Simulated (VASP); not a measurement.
# KFe2Se2 (I4/mmm) in VASP: notebook

Runs on KFe2Se2. Level: PBE. Tasks: single point.

Program: VASP 6.6.1. These are calculated values, not measurements. Logs are shortened: lines on timing, memory, paths and dates and some standing lists are left out, and cuts for length are marked.

### 1 Starting point

Symmetry: I4/mmm, No. 139, tetragonal system. Conventional cell: a = 3.784 Å, b = 3.784 Å, c = 14.906 Å, α = 90.00°, β = 90.00°, γ = 90.00°. Around K (site symmetry 4/mmm) lie 8 Se at 3.40 Å and 4 K at 3.78 Å. Fe (site symmetry -4m2) has 4 Se at 2.49 Å and 4 Fe at 2.68 Å as nearest neighbours. Around Se (site symmetry 4mm) lie 4 Fe at 2.49 Å.

The cell is a database's computed one.

### 2 Single point, PBE, collinear spin, typed start

INCAR

```
SYSTEM = KFe2Se2
PREC = Accurate
ENCUT = 520
EDIFF = 1E-6
ISMEAR = 0
SIGMA = 0.1
LREAL = .FALSE.
LASPH = .TRUE.
NELM = 150
ALGO = Normal
ISIF = 2
LWAVE = .FALSE.
LCHARG = .TRUE.
ISPIN = 2
MAGMOM = 0 4 4 0 0
LORBIT = 11
LMAXMIX = 4
GGA = PE
LELF = .TRUE.
LVHAR = .TRUE.
NBANDS = 30
```

KPOINTS

```
Automatic mesh
0
G
  6 6 6
  0 0 0
```

POSCAR

```
KFe2Se2
1.0
   -1.8917790000      1.8917790000      7.4532370000
    1.8917790000     -1.8917790000      7.4532370000
    1.8917790000      1.8917790000     -7.4532370000
K Fe Se
1 2 2
Direct
    0.0000000000      0.0000000000      0.0000000000
    0.7500000000      0.2500000000      0.5000000000
    0.2500000000      0.7500000000      0.5000000000
    0.6411830000      0.6411830000      0.0000000000
    0.3588170000      0.3588170000      0.0000000000
```

Potentials or basis: VASP PAW PBE potentials, release 64 (K_sv, Fe, Se).

Started as:

```bash
> cat potpaw_PBE.64/K_sv/POTCAR potpaw_PBE.64/Fe/POTCAR potpaw_PBE.64/Se/POTCAR > POTCAR
> mpirun -np 1 vasp_std > vasp.out
```

OUTCAR:

```text
SYSTEM = KFe2Se2
   PREC = Accurate
   ENCUT = 520
   EDIFF = 1E-6
   ISMEAR = 0
   LREAL = .FALSE.
   LASPH = .TRUE.
   NELM = 150
   ISIF = 2
   ISPIN = 2
   LORBIT = 11
   GGA = PE

 ion  position               nearest neighbor table
   1  0.000  0.000  0.000-
   2  0.750  0.250  0.500-   5 2.49   4 2.49   5 2.49   4 2.49   3 2.68   3 2.68   3 2.68   3 2.68

   3  0.250  0.750  0.500-   5 2.49   4 2.49   5 2.49   4 2.49   2 2.68   2 2.68   2 2.68   2 2.68

   4  0.641  0.641  0.000-   3 2.49   2 2.49   2 2.49   3 2.49
   5  0.359  0.359  0.000-   2 2.49   3 2.49   3 2.49   2 2.49

  LATTYP: Found a body centered tetragonal cell.
 ALAT       =     3.7835580000
 C/A-ratio  =     3.9398032223

  Lattice vectors:

 A1 = (  -1.8917790000,   1.8917790000,   7.4532370000)
 A2 = (   1.8917790000,  -1.8917790000,   7.4532370000)
 A3 = (   1.8917790000,   1.8917790000,  -7.4532370000)

Analysis of symmetry for initial positions (statically):
=====================================================================
 Subroutine PRICEL returns:
 Original cell was already a primitive cell.

 Routine SETGRP: Setting up the symmetry group for a
 body centered tetragonal supercell.

 Subroutine GETGRP returns: Found 16 space group operations
 (whereof 16 operations were pure point group operations)
 out of a pool of 16 trial point group operations.

The static configuration has the point symmetry D_4h.

Analysis of symmetry for dynamics (positions and initial velocities):
=====================================================================
 Subroutine PRICEL returns:
 Original cell was already a primitive cell.

 Routine SETGRP: Setting up the symmetry group for a
 body centered tetragonal supercell.

 Subroutine GETGRP returns: Found 16 space group operations
 (whereof 16 operations were pure point group operations)
 out of a pool of 16 trial point group operations.

The dynamic configuration has the point symmetry D_4h.

Analysis of structural, dynamic, and magnetic symmetry:
=====================================================================
 Subroutine PRICEL returns:
 Original cell was already a primitive cell.

 Routine SETGRP: Setting up the symmetry group for a
 body centered tetragonal supercell.

 Subroutine GETGRP returns: Found 16 space group operations
 (whereof 16 operations were pure point group operations)
 out of a pool of 16 trial point group operations.

The overall configuration has the point symmetry D_4h.

 Subroutine INISYM returns: Found 16 space group operations
 (whereof 16 operations are pure point group operations),
 and found     1 'primitive' translations
[... 133 lines left out ...]
 Gauss-broadening in eV      SIGMA  =   0.10
  energy-cutoff  :      520.00
  volume of cell :      106.70
 maximum number of plane-waves:      2887
   NGX = 29   NGY = 29   NGZ = 29

 number of electron      37.0000007 magnetization       6.1189281

 Free energy of the ion-electron system (eV)
  ---------------------------------------------------
  ext. energy  EPLUGINS =         0.00000000
  ---------------------------------------------------
  free energy    TOTEN  =       -27.03176151 eV

  energy without entropy =      -27.01794386  energy(sigma->0) =      -27.02485268

 E-fermi :   3.4626     XC(G=0):  -9.6538

 val. band max:        3.4399847668   @ k =  -0.3333  -0.3333   0.3333
 cond. band min:       3.4874426747   @ k =  -0.3333   0.5000   0.1667
 fundamental gap:      0.0474579078
 Fermi energy:         3.4626464890

 spin component 1

 k-point     1 :       0.0000    0.0000    0.0000
  band No.  band energies     occupation
      1     -27.3319      1.00000
      2     -11.0228      1.00000
      3     -10.7423      1.00000
      4     -10.7423      1.00000
      5     -10.5282      1.00000
      6      -9.6725      1.00000
[... 781 lines left out ...]
     29       9.7745      0.00000
     30      10.7708      0.00000

 [... further k-points ...]

 spin component 2

 k-point     1 :       0.0000    0.0000    0.0000
  band No.  band energies     occupation
      1     -27.3188      1.00000
      2     -10.9902      1.00000
      3     -10.7274      1.00000
      4     -10.7274      1.00000
      5     -10.4040      1.00000
      6      -9.5716      1.00000
[... 781 lines left out ...]
     29      10.2664      0.00000
     30      11.0895      0.00000

 [... further k-points ...]

------------------------ aborting loop because EDIFF is reached ----------------------------------------

  FORCE on cell =-STRESS in cart. coord.  units (eV):
  Direction    XX          YY          ZZ          XY          YZ          ZX
  --------------------------------------------------------------------------------------
  -------------------------------------------------------------------------------------
  Total       -0.1386829     -0.1386829      0.1053638      0.0000000      0.0000000      0.0000000
  in kB       -2.0825138     -2.0825138      1.5821818      0.0000000      0.0000000      0.0000000
  external PRESSURE =      -0.8609486 kB  Pullay stress =       0.0000000 kB

 VOLUME and BASIS-vectors are now :
 -----------------------------------------------------------------------------
  energy-cutoff  :      520.00
  volume of cell :      106.70
      direct lattice vectors                 reciprocal lattice vectors
    -1.891779000  1.891779000  7.453237000     0.000000000  0.264301486  0.067084946
     1.891779000 -1.891779000  7.453237000     0.264301486  0.000000000  0.067084946
     1.891779000  1.891779000 -7.453237000     0.264301486  0.264301486  0.000000000

 POSITION                                       TOTAL-FORCE (eV/Angst)
 -----------------------------------------------------------------------------------
      0.00000      0.00000      0.00000        -0.000000     -0.000000      0.000000
     -0.00000      1.89178      3.72662        -0.000000     -0.000000      0.000000
      1.89178     -0.00000      3.72662        -0.000000     -0.000000      0.000000
      0.00000      0.00000      9.55778         0.000000      0.000000     -0.058238
      0.00000      0.00000      5.34870         0.000000      0.000000      0.058238
 -----------------------------------------------------------------------------------
    total drift:                               -0.000000      0.000000      0.000000

  FREE ENERGIE OF THE ION-ELECTRON SYSTEM (eV)
  ---------------------------------------------------
  free  energy   TOTEN  =       -27.0317615063 eV

  energy  without entropy=      -27.0179438561  energy(sigma->0) =      -27.02485268

 total charge

# of ion       s       p       d       tot
------------------------------------------
    1        1.960   5.577   0.033   7.571
    2        0.353   0.412   6.227   6.993
    3        0.353   0.412   6.227   6.993
    4        1.443   2.385   0.051   3.879
    5        1.443   2.385   0.051   3.879
--------------------------------------------------
tot          5.551  11.171  12.591  29.314

 magnetization (x)

# of ion       s       p       d       tot
------------------------------------------
    1        0.003   0.004   0.004   0.011
    2        0.015   0.020   2.837   2.871
    3        0.015   0.020   2.837   2.871
    4        0.007   0.057   0.004   0.069
    5        0.007   0.057   0.004   0.069
--------------------------------------------------
tot          0.047   0.158   5.686   5.891
```

OSZICAR:

```text
N       E                     dE             d eps       ncg     rms          rms(c)
DAV:   1     0.296068175204E+03    0.29607E+03   -0.15420E+04  3600   0.121E+03
DAV:   2    -0.149998689404E+01   -0.29757E+03   -0.27869E+03  3624   0.300E+02
DAV:   3    -0.278717247136E+02   -0.26372E+02   -0.25460E+02  4546   0.998E+01
DAV:   4    -0.290371726449E+02   -0.11654E+01   -0.11568E+01  5758   0.205E+01
DAV:   5    -0.290778582196E+02   -0.40686E-01   -0.40633E-01  5368   0.292E+00    0.156E+01
DAV:   6    -0.297370959093E+02   -0.65924E+00   -0.26178E+01  5050   0.648E+01    0.225E+01
DAV:   7    -0.268586779148E+02    0.28784E+01   -0.82228E+00  4780   0.463E+01    0.632E+00
DAV:   8    -0.270792834749E+02   -0.22061E+00   -0.11690E+00  4948   0.561E+00    0.369E+00
DAV:   9    -0.270165227848E+02    0.62761E-01   -0.25462E-01  5514   0.593E+00    0.910E-01
DAV:  10    -0.270289883955E+02   -0.12466E-01   -0.42235E-02  4988   0.123E+00    0.564E-01
DAV:  11    -0.270313624249E+02   -0.23740E-02   -0.68312E-03  5300   0.768E-01    0.132E-01
DAV:  12    -0.270317031446E+02   -0.34072E-03   -0.10625E-03  4878   0.214E-01    0.669E-02
DAV:  13    -0.270317387443E+02   -0.35600E-04   -0.90602E-05  4826   0.657E-02    0.360E-02
DAV:  14    -0.270317572901E+02   -0.18546E-04   -0.26077E-05  4526   0.323E-02    0.162E-02
DAV:  15    -0.270317611754E+02   -0.38853E-05   -0.74746E-06  4726   0.205E-02    0.586E-03
DAV:  16    -0.270317615063E+02   -0.33095E-06   -0.90765E-07  3332   0.699E-03
   1 F= -.27031762E+02 E0= -.27024853E+02  d E =-.138177E-01  mag=     6.1188
```

Run time: 9.7 min. Hardware: 1 thread of Intel Xeon Platinum 8259CL at 2.50GHz (Skylake/Cascade Lake), shared host; peak memory 0.71 GiB.

What came out:

```yaml
Free_energy: -27.0318 eV
Pressure: -0.1 GPa
Largest_force: 0.058 eV/Å
Band_gap_on_the_k_mesh: none (metal or under the smearing width)
Net_moment: 6.12 μB per cell
Site_moments: K +0.01; Fe +2.87; Se +0.07 μB
Valence_electrons_inside_the_program's_atomic_spheres: K 7.57; Fe 6.99; Se 3.88
```

Forces in eV/Å, atoms in the order of the input:
```
K    0.000  0.000  0.000
Fe   0.000  0.000  0.000
Fe   0.000  0.000  0.000
Se   0.000  0.000 -0.058
Se   0.000  0.000  0.058
```

Caveat: the k mesh is coarse (spacing up to 0.39 Å⁻¹), so the values aren't converged.

### 3 Single point, PBE, collinear spin, typed start

INCAR

```
  ALGO = Normal
  EDIFF = 1E-6
  ENCUT = 520
  GGA = PE
  ISIF = 2
  ISMEAR = -1
  ISPIN = 2
  ISYM = 0
  LASPH = True
  LCHARG = True
  LELF = True
  LMAXMIX = 4
  LORBIT = 11
  LREAL = False
  LVHAR = True
  LWAVE = False
  MAGMOM = 0 3.14 3.14 0 0
  NBANDS = 30
  NELM = 150
  PREC = Accurate
  SIGMA = 0.0066
```

KPOINTS

```
Automatic mesh
0
Gamma
  2 2 2
  0.5 0.5 0
```

POSCAR is that of step 2.

Potentials or basis: VASP PAW PBE potentials, release 64 (K_sv, Fe, Se).

Started as:

```bash
> cat potpaw_PBE.64/K_sv/POTCAR potpaw_PBE.64/Fe/POTCAR potpaw_PBE.64/Se/POTCAR > POTCAR
> mpirun -np 1 vasp_std > vasp.out
```

It took 4.3 min on 1 thread of Intel Xeon Platinum 8259CL at 2.50GHz (Skylake/Cascade Lake), shared host; peak memory 0.63 GiB.

The run converged. Its results:

- Free energy: -27.5608 eV
- Pressure: 1.7 GPa
- Largest force: 0.697 eV/Å
- Band gap on the k mesh: 0.23 eV, direct
- Net moment: 7.00 μB per cell
- Site moments: K +0.02; Fe +3.16; Se +0.14 μB
- Valence electrons inside the program's atomic spheres: K 7.57; Fe 6.97; Se 3.89

Forces in eV/Å, atoms in the order of the input:
```
K    0.000  0.000  0.000
Fe   0.000  0.000  0.000
Fe   0.000  0.000  0.000
Se   0.000  0.000 -0.697
Se   0.000  0.000  0.697
```

Stress tensor (GPa, compression positive):
```
0.80 0.00 0.00
0.00 0.80 0.00
0.00 0.00 3.49
```

Levels at points of the mesh, in eV from the valence-band top:
Spin up:
| k point | band 20 | band 21 | band 22 | band 23 | band 24 | band 25 |
| --- | --- | --- | --- | --- | --- | --- |
| (0.25, 0.25, 0.00) | -0.71 | -0.61 | -0.17 | 3.76 | 4.32 | 4.75 |
Spin down:
```
           k point  band 13  band 14  band 15  band 16  band 17  band 18
(0.25, 0.25, 0.00)    -0.84    -0.39    -0.06     0.23     1.16     1.18
```

Caveat: the k mesh is coarse (spacing up to 1.17 Å⁻¹), so the values aren't converged.

### 4 Single point, PBE, collinear spin, typed start

INCAR

```
SYSTEM = KFe2Se2
PREC     = Accurate       ! precision mode
ENCUT    = 520            ! plane-wave cutoff, eV
EDIFF    = 1E-6           ! SCF threshold, eV
ISMEAR   = 0              ! smearing method
SIGMA    = 0.1            ! smearing width, eV
LREAL    = .FALSE.        ! projectors in reciprocal space
LASPH    = .TRUE.         ! aspherical terms in the spheres
NELM     = 150            ! most SCF steps
ALGO     = Fast           ! electronic algorithm
ISIF     = 2              ! what is computed and relaxed
LWAVE    = .FALSE.        ! write WAVECAR
LCHARG   = .TRUE.         ! write CHGCAR
ISPIN    = 2              ! spin polarisation
MAGMOM   = 0 3.14 3.14 0 0 ! initial moments
LORBIT   = 11             ! projections on sites
LMAXMIX  = 4              ! l up to which the mixer works
GGA      = PE             ! functional
LELF     = .TRUE.         ! ELF
LVHAR    = .TRUE.       
NBANDS   = 30             ! bands
```

KPOINTS

```
Automatic mesh
0
G
  4 4 4
  0 0 0
```

POSCAR is that of step 3.

Started as:

```bash
> cat potpaw_PBE.64/K_sv/POTCAR potpaw_PBE.64/Fe/POTCAR potpaw_PBE.64/Se/POTCAR > POTCAR
> mpirun -np 1 vasp_std > vasp.out
```

Run time: 8.9 min. Hardware: 1 thread of Intel Xeon Platinum 8259CL at 2.50GHz (Skylake/Cascade Lake), shared host; peak memory 0.64 GiB.

It converged, with:

| Item | Value |
| --- | --- |
| Free energy | -27.0510 eV |
| Pressure | -0.9 GPa |
| Largest force | 0.118 eV/Å |
| Band gap on the k mesh | none (metal or under the smearing width) |
| Net moment | 5.82 μB per cell |
| Site moments | K +0.01; Fe +2.78; Se +0.04 μB |
| Valence electrons inside the program's atomic spheres | K 7.57; Fe 7.00; Se 3.87 |

Forces on the atoms (eV/Å):
```
K    0.000  0.000  0.000
Fe   0.000  0.000  0.000
Fe   0.000  0.000  0.000
Se   0.000  0.000  0.118
Se   0.000  0.000 -0.118
```

Stress tensor (GPa, compression positive):
```
-1.08  0.00  0.00
 0.00 -1.08  0.00
 0.00  0.00 -0.47
```

Levels at points of the mesh, in eV from the Fermi level:
Spin up:
| k point | band 18 | band 19 | band 20 | band 21 | band 22 | band 23 | band 24 | band 25 |
| --- | --- | --- | --- | --- | --- | --- | --- | --- |
| (0.00, 0.00, 0.00) | -1.21 | -0.91 | -0.56 | 0.43 | 0.43 | 1.20 | 3.50 | 3.87 |
| (0.50, 0.00, 0.00) | -2.19 | -0.77 | -0.73 | 0.04 | 0.17 | 2.68 | 3.38 | 4.38 |
| (0.50, 0.50, 0.00) | -2.08 | -1.81 | -1.81 | -0.50 | -0.48 | 2.78 | 4.04 | 4.09 |
| (0.50, 0.50, 0.50) | -1.19 | -1.19 | -0.56 | 0.40 | 0.40 | 2.65 | 3.11 | 3.65 |
Spin down:
```csv
k point,band 12,band 13,band 14,band 15,band 16,band 17,band 18,band 19,band 20,band 21
"(0.00, 0.00, 0.00)",-2.51,-1.51,-0.59,0.15,0.26,1.24,1.24,1.49,1.74,1.89
"(0.50, 0.00, 0.00)",-2.65,-0.24,-0.23,-0.22,-0.14,0.48,0.48,1.29,1.47,1.68
"(0.50, 0.50, 0.00)",-3.17,-1.01,-0.99,-0.94,-0.86,0.84,0.85,1.10,1.10,1.74
"(0.50, 0.50, 0.50)",-2.49,-1.51,-0.66,-0.13,0.23,1.26,1.26,1.74,1.89,2.00
```

Caveat: the k mesh is coarse (spacing up to 0.59 Å⁻¹), so the values aren't converged. With open d or f shells a metallic result of PBE can be an artefact of self-interaction; +U or a hybrid may open a gap.

### 5 The runs side by side

| k mesh | smearing | gap on the mesh (eV) | pressure (GPa) | moment (μB) | largest force (eV/Å) |
| --- | --- | --- | --- | --- | --- |
| 6 × 6 × 6 | gaussian 0.1 eV | none | -0.1 | 6.12 | 0.06 |
| 2 × 2 × 2, shifted | fermi-dirac 0.0066 eV | 0.23 | 1.7 | 7.00 | 0.70 |
| 4 × 4 × 4 | gaussian 0.1 eV | none | -0.9 | 5.82 | 0.12 |

Alike in all rows: task single point; level PBE; potentials or basis VASP PAW PBE potentials, release 64 (K_sv, Fe, Se); spin collinear, typed start; cell as given; cutoff (eV) 520; the mesh is coarse, so values aren't converged.

Caveats: all runs use coarse meshes.

Total energies depend on the potentials used, so only differences within one code and one set of settings carry meaning.
